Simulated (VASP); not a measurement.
# Nb2Pd (Fmmm) in VASP: settings compared

The runs below take Nb2Pd through single point, with PBEsol, LDA.

Program: VASP 6.6.1. These are calculated values, not measurements. Logs are shortened: lines on timing, memory, paths and dates and some standing lists are left out, and cuts for length are marked.

## Step 1: The cell of the first run

It takes space group Fmmm (No. 69, orthorhombic). The conventional cell has a = 3.636 Å, b = 4.291 Å, c = 13.076 Å, α = 90.00°, β = 90.00°, γ = 90.00°. Pd (site symmetry mmm) has 8 Nb at 2.79 to 3.02 Å and 6 Pd at 2.81 to 3.64 Å within 3.7 Å. Within 3.7 Å of Nb (site symmetry mm2) lie 4 Pd at 2.79 to 3.02 Å and 10 Nb at 2.81 to 3.64 Å.

## Step 2: Single point, PBEsol

The input, INCAR:

```
SYSTEM = Nb2Pd
PREC     = Accurate       ! precision mode
ENCUT    = 520            ! plane-wave cutoff, eV
EDIFF    = 1E-6           ! SCF threshold, eV
ISMEAR   = -1             ! smearing method
SIGMA    = 0.05           ! smearing width, eV
LREAL    = .FALSE.        ! projectors in reciprocal space
LASPH    = .TRUE.         ! aspherical terms in the spheres
NELM     = 60             ! most SCF steps
ALGO     = Fast           ! electronic algorithm
ISIF     = 2              ! what is computed and relaxed
LWAVE    = .FALSE.        ! write WAVECAR
LCHARG   = .FALSE.        ! write CHGCAR
GGA      = PS             ! functional
NBANDS   = 25             ! bands
```

The input, KPOINTS:

```
regular mesh
0
G
  10 10 10
  0 0 0
```

The input, POSCAR:

```
Nb2Pd
1.0
    0.0000000000      2.1453865249      6.5379233844
    1.8181406000      0.0000000000      6.5379233844
    1.8181406000      2.1453865249      0.0000000000
Pd Nb
1 2
Direct
    0.0000000000      0.0000000000      0.0000000000
    0.6623265800      0.6623265800      0.3376734200
    0.3376734200      0.3376734200      0.6623265800
```

Potentials or basis: VASP PAW PBE potentials, release 64 (Pd, Nb_sv).

Launch:

```
$ cat potpaw_PBE.64/Pd/POTCAR potpaw_PBE.64/Nb_sv/POTCAR > POTCAR
$ mpirun -np 1 vasp_std > vasp.out
```

OUTCAR:

```text
SYSTEM = Nb2Pd
   PREC = Accurate
   ENCUT = 520
   EDIFF = 1E-6
   ISMEAR = -1
   LREAL = .FALSE.
   LASPH = .TRUE.
   NELM = 60
   ISIF = 2
   GGA = PS

 ion  position               nearest neighbor table
   1  0.000  0.000  0.000-   2 2.79   2 2.79   3 2.79   3 2.79   3 3.02   2 3.02   2 3.02   3 3.02

   2  0.662  0.662  0.338-   1 2.79   1 2.79   3 2.93   3 2.93   1 3.02   1 3.02
   3  0.338  0.338  0.662-   1 2.79   1 2.79   2 2.93   2 2.93   1 3.02   1 3.02

  LATTYP: Found a face centered orthorhombic cell.
 ALAT       =     3.6362812000
 B/A-ratio  =     1.1799893391
 C/A-ratio  =     3.5959393814

  Lattice vectors:

 A1 = (   0.0000000000,   2.1453865249,   6.5379233844)
 A2 = (   1.8181406000,   0.0000000000,   6.5379233844)
 A3 = (   1.8181406000,   2.1453865249,   0.0000000000)

Analysis of symmetry for initial positions (statically):
=====================================================================
 Subroutine PRICEL returns:
 Original cell was already a primitive cell.

 Routine SETGRP: Setting up the symmetry group for a
 face centered orthorhombic supercell.

 Subroutine GETGRP returns: Found  8 space group operations
 (whereof  8 operations were pure point group operations)
 out of a pool of  8 trial point group operations.

The static configuration has the point symmetry D_2h.

Analysis of symmetry for dynamics (positions and initial velocities):
=====================================================================
 Subroutine PRICEL returns:
 Original cell was already a primitive cell.

 Routine SETGRP: Setting up the symmetry group for a
 face centered orthorhombic supercell.

 Subroutine GETGRP returns: Found  8 space group operations
 (whereof  8 operations were pure point group operations)
 out of a pool of  8 trial point group operations.

The dynamic configuration has the point symmetry D_2h.

 Subroutine INISYM returns: Found  8 space group operations
 (whereof  8 operations are pure point group operations),
 and found     1 'primitive' translations

----------------------------------------------------------------------------------------

                                     Primitive cell

  volume of cell :      51.0038

  direct lattice vectors                    reciprocal lattice vectors
     0.000000000  2.145386525  6.537923384    -0.275006234  0.233058236  0.076476883
     1.818140600  0.000000000  6.537923384     0.275006234 -0.233058236  0.076476883
     1.818140600  2.145386525  0.000000000     0.275006234  0.233058236 -0.076476883

  length of vectors
     6.880924758  6.786020735  2.812173285     0.368501403  0.368501403  0.368501403

  position of ions in fractional coordinates (direct lattice)
     0.000000000  0.000000000  0.000000000
     0.662326580  0.662326580  0.337673420
     0.337673420  0.337673420  0.662326580

  ion indices of the primitive-cell ions
   primitive index   ion index
                 1           1
                 2           2
                 3           3

----------------------------------------------------------------------------------------

 KPOINTS: regular mesh

Automatic generation of k-mesh.
 Grid dimensions read from file:
 generate k-points for:   10   10   10

 Generating k-lattice:

  Cartesian coordinates                     Fractional coordinates (reciprocal lattice)
    -0.027500623  0.023305824  0.007647688     0.100000000 -0.000000000  0.000000000
     0.027500623 -0.023305824  0.007647688    -0.000000000  0.100000000  0.000000000
     0.027500623  0.023305824 -0.007647688     0.000000000  0.000000000  0.100000000

  Length of vectors
     0.036850140  0.036850140  0.036850140

  Shift w.r.t. Gamma in fractional coordinates (k-lattice)
     0.000000000  0.000000000  0.000000000

 Subroutine IBZKPT returns following result:
 ===========================================

 Found    171 irreducible k-points:

 Following reciprocal coordinates:
            Coordinates               Weight
  0.000000  0.000000  0.000000      1.000000
  0.100000  0.000000  0.000000      8.000000
  0.200000  0.000000  0.000000      8.000000
  0.300000  0.000000  0.000000      8.000000
  0.400000  0.000000  0.000000      8.000000
  0.500000  0.000000  0.000000      4.000000
[... 16 lines left out ...]
  0.300000  0.300000  0.000000      2.000000
  0.400000  0.300000  0.000000      8.000000
 [... further k-points ...]
   k-points           NKPTS =    171   k-points in BZ     NKDIM =    171   number of bands    NBANDS=     25
   number of dos      NEDOS =    301   number of ions     NIONS =      3
   total plane-waves  NPLWV =  64800
   dimension x,y,z NGX =    54 NGY =   50 NGZ =   24
   dimension x,y,z NGXF=   108 NGYF=  100 NGZF=   48
   ions per type =               1   2
   NGX,Y,Z   is equivalent  to a cutoff of  13.05, 12.25, 14.19 a.u.
   NGXF,Y,Z  is equivalent  to a cutoff of  26.09, 24.50, 28.38 a.u.
 SYSTEM =  Nb2Pd
   PREC   = accura    normal or accurate (medium, high low for compatibility)
   ISTART =      0    job   : 0-new  1-cont  2-samecut
   ICHARG =      2    charge: 1-file 2-atom 10-const
   ISPIN  =      1    spin polarized calculation?
   LNONCOLLINEAR =      F non collinear calculations
   LSORBIT =      F    spin-orbit coupling
   LASPH  =      T    aspherical Exc in radial PAW
   ENCUT  =  520.0 eV  38.22 Ry    6.18 a.u.  12.79 12.62  5.23*2*pi/ulx,y,z
   NELM   =     60;   NELMIN=  2; NELMDL= -5     # of ELM steps
   EDIFF  = 0.1E-05   stopping-criterion for ELM
   LREAL  =      F    real-space projection
   EDIFFG = 0.1E-04   stopping-criterion for IOM
   NSW    =      0    number of steps for IOM
   IBRION =     -1    ionic relax: 0-MD 1-quasi-New 2-CG
   NFREE  =      0    steps in history (QN), initial steepest desc. (CG)
   ISIF   =      2    stress and relaxation
   ISYM   =      2    0-nonsym 1-usesym 2-fastsym
   POTIM  = 0.5000    time-step for ionic-motion
   TEBEG  =    0.0;   TEEND  =   0.0 temperature during run
   PSTRESS=    0.0 pullay stress
   NELECT =      36.0000    total number of electrons
   NUPDOWN=      -1.0000    fix difference up-down
   EMIN   =  10.00;   EMAX   =-10.00  energy-range for DOS
   EFERMI =   0.00;   METHOD = LEGACY
   ISMEAR =    -1;   SIGMA  =   0.05  broadening in eV -4-tet -1-fermi 0-gaus
   EFERMI_NEDOS =   21; number of points for ismear=-14 and -15
   IALGO  =     68    algorithm
   IMIX   =      4    mixing-type and parameters
     AMIX     =   0.40;   BMIX     =  1.00
     AMIX_MAG =   1.60;   BMIX_MAG =  1.00
  volume/ion in A,a.u.               =      17.00       114.73
  Fermi-wavevector in a.u.,A,eV,Ry     =   1.457610  2.754484 28.907310  2.124627
  Thomas-Fermi vector in A             =   2.574391
   LORBIT       =      0    0 simple, 1 ext, 2 COOP (PROOUT), +10 PAW based schemes
   GGA     = PS    functional components
   LHFCALC =     F    Hartree Fock is set to
   AEXX    =    0.0000 exact exchange contribution
   IVDW    =     0    specifies the selected vdW correction
   LEPSILON=     F    determine dielectric tensor
   LRPA    =     F    only Hartree local field effects (RPA)
 non-spin polarized calculation
 RMM-DIIS sequential band-by-band and
  energy-cutoff  :      520.00
  volume of cell :       51.00
 maximum number of plane-waves:      1388
 NGX is ok and might be reduce to    54
   NGX = 25   NGY = 25   NGZ = 11

 number of electron      36.0000000 magnetization

 Free energy of the ion-electron system (eV)
  ---------------------------------------------------
  ext. energy  EPLUGINS =         0.00000000
  ---------------------------------------------------
  free energy    TOTEN  =       -28.58356329 eV

  energy without entropy =      -28.56738341  energy(sigma->0) =      -28.57547335

 E-fermi :  10.8905     XC(G=0): -12.8252

 val. band max:       10.8882148049   @ k =  -0.4000   0.4000  -0.0000
 cond. band min:      10.8934884250   @ k =  -0.1000   0.1000   0.2000
 fundamental gap:      0.0052736201
 Fermi energy:        10.8905360957

 k-point     1 :       0.0000    0.0000    0.0000
  band No.  band energies     occupation
      1     -43.7282      2.00000
      2     -43.6125      2.00000
      3     -20.1106      2.00000
      4     -19.4859      2.00000
      5     -19.3404      2.00000
      6     -19.1398      2.00000
[... 17 lines left out ...]
     24      14.6740      0.00000
     25      14.8942      0.00000

 k-point     2 :       0.1000    0.0000    0.0000
  band No.  band energies     occupation
      1     -43.7132      2.00000
      2     -43.6030      2.00000
      3     -20.0880      2.00000
      4     -19.5268      2.00000
      5     -19.3595      2.00000
      6     -19.2152      2.00000
[... 17 lines left out ...]
     24      14.9604      0.00000
     25      15.0396      0.00000

 k-point     3 :       0.2000    0.0000    0.0000
  band No.  band energies     occupation
      1     -43.6726      2.00000
      2     -43.5786      2.00000
      3     -20.0360      2.00000
      4     -19.7104      2.00000
      5     -19.4709      2.00000
      6     -19.4144      2.00000
[... 17 lines left out ...]
     24      14.6970      0.00000
     25      15.0876      0.00000

 k-point     4 :       0.3000    0.0000    0.0000
  band No.  band energies     occupation
      1     -43.6194      2.00000
      2     -43.5509      2.00000
      3     -20.0482      2.00000
      4     -20.0001      2.00000
      5     -19.6986      2.00000
      6     -19.4639      2.00000
[... 17 lines left out ...]
     24      14.8254      0.00000
     25      15.0736      0.00000
[... 477 lines left out ...]
 k-point    22 :      -0.2000    0.2000    0.0000
  band No.  band energies     occupation
      1     -43.5702      2.00000
      2     -43.5340      2.00000
      3     -20.2339      2.00000
      4     -20.2233      2.00000
      5     -19.6875      2.00000
      6     -19.5222      2.00000
[... 17 lines left out ...]
     24      14.9015      0.00000
     25      16.5878      0.00000

 k-point    23 :       0.3000    0.3000    0.0000
  band No.  band energies     occupation
      1     -43.7276      2.00000
      2     -43.6132      2.00000
      3     -20.0997      2.00000
      4     -19.4981      2.00000
      5     -19.3390      2.00000
      6     -19.1412      2.00000
[... 17 lines left out ...]
     24      14.8256      0.00000
     25      15.2853      0.00000

 k-point    24 :       0.4000    0.3000    0.0000
  band No.  band energies     occupation
      1     -43.7125      2.00000
      2     -43.6036      2.00000
      3     -20.0768      2.00000
      4     -19.5390      2.00000
      5     -19.3595      2.00000
      6     -19.2154      2.00000
[... 17 lines left out ...]
     24      14.9297      0.00000
     25      15.1697      0.00000

 [... further k-points ...]

------------------------ aborting loop because EDIFF is reached ----------------------------------------

  FORCE on cell =-STRESS in cart. coord.  units (eV):
  Direction    XX          YY          ZZ          XY          YZ          ZX
  --------------------------------------------------------------------------------------
  -------------------------------------------------------------------------------------
  Total       -2.2332092     -2.3086750     -2.1920348     -0.0000000      0.0000000      0.0000000
  in kB      -70.1515299    -72.5221282    -68.8581243     -0.0000000      0.0000000      0.0000000
  external PRESSURE =     -70.5105941 kB  Pullay stress =       0.0000000 kB

 VOLUME and BASIS-vectors are now :
 -----------------------------------------------------------------------------
  energy-cutoff  :      520.00
  volume of cell :       51.00
      direct lattice vectors                 reciprocal lattice vectors
     0.000000000  2.145386525  6.537923384    -0.275006234  0.233058236  0.076476883
     1.818140600  0.000000000  6.537923384     0.275006234 -0.233058236  0.076476883
     1.818140600  2.145386525  0.000000000     0.275006234  0.233058236 -0.076476883

 POSITION                                       TOTAL-FORCE (eV/Angst)
 -----------------------------------------------------------------------------------
      0.00000      0.00000      0.00000         0.000000      0.000000     -0.000000
      1.81814      2.14539      8.66048        -0.000000      0.000000     -0.015453
      1.81814      2.14539      4.41537        -0.000000      0.000000      0.015453
 -----------------------------------------------------------------------------------
    total drift:                               -0.000000     -0.000000      0.000000

  FREE ENERGIE OF THE ION-ELECTRON SYSTEM (eV)
  ---------------------------------------------------
  free  energy   TOTEN  =       -28.5835632889 eV

  energy  without entropy=      -28.5673834078  energy(sigma->0) =      -28.57547335
```

Run time: 15 min. Hardware: 1 thread of AMD EPYC 7R13 (Zen 3), shared host; peak memory 0.36 GiB.

What came out:

- Free energy: -28.5836 eV
- Pressure: -7.1 GPa
- Largest force: 0.015 eV/Å
- Band gap on the k mesh: zero (bands 18 and 19 overlap by 1.78 eV)

Forces on the atoms (eV/Å):
```
Pd   0.000  0.000  0.000
Nb   0.000  0.000 -0.015
Nb   0.000  0.000  0.015
```

Caveat: the cell stands under tension; the PAW data sets were made with another functional, which shifts forces and pressure a little.

[end of part 1 of 2]
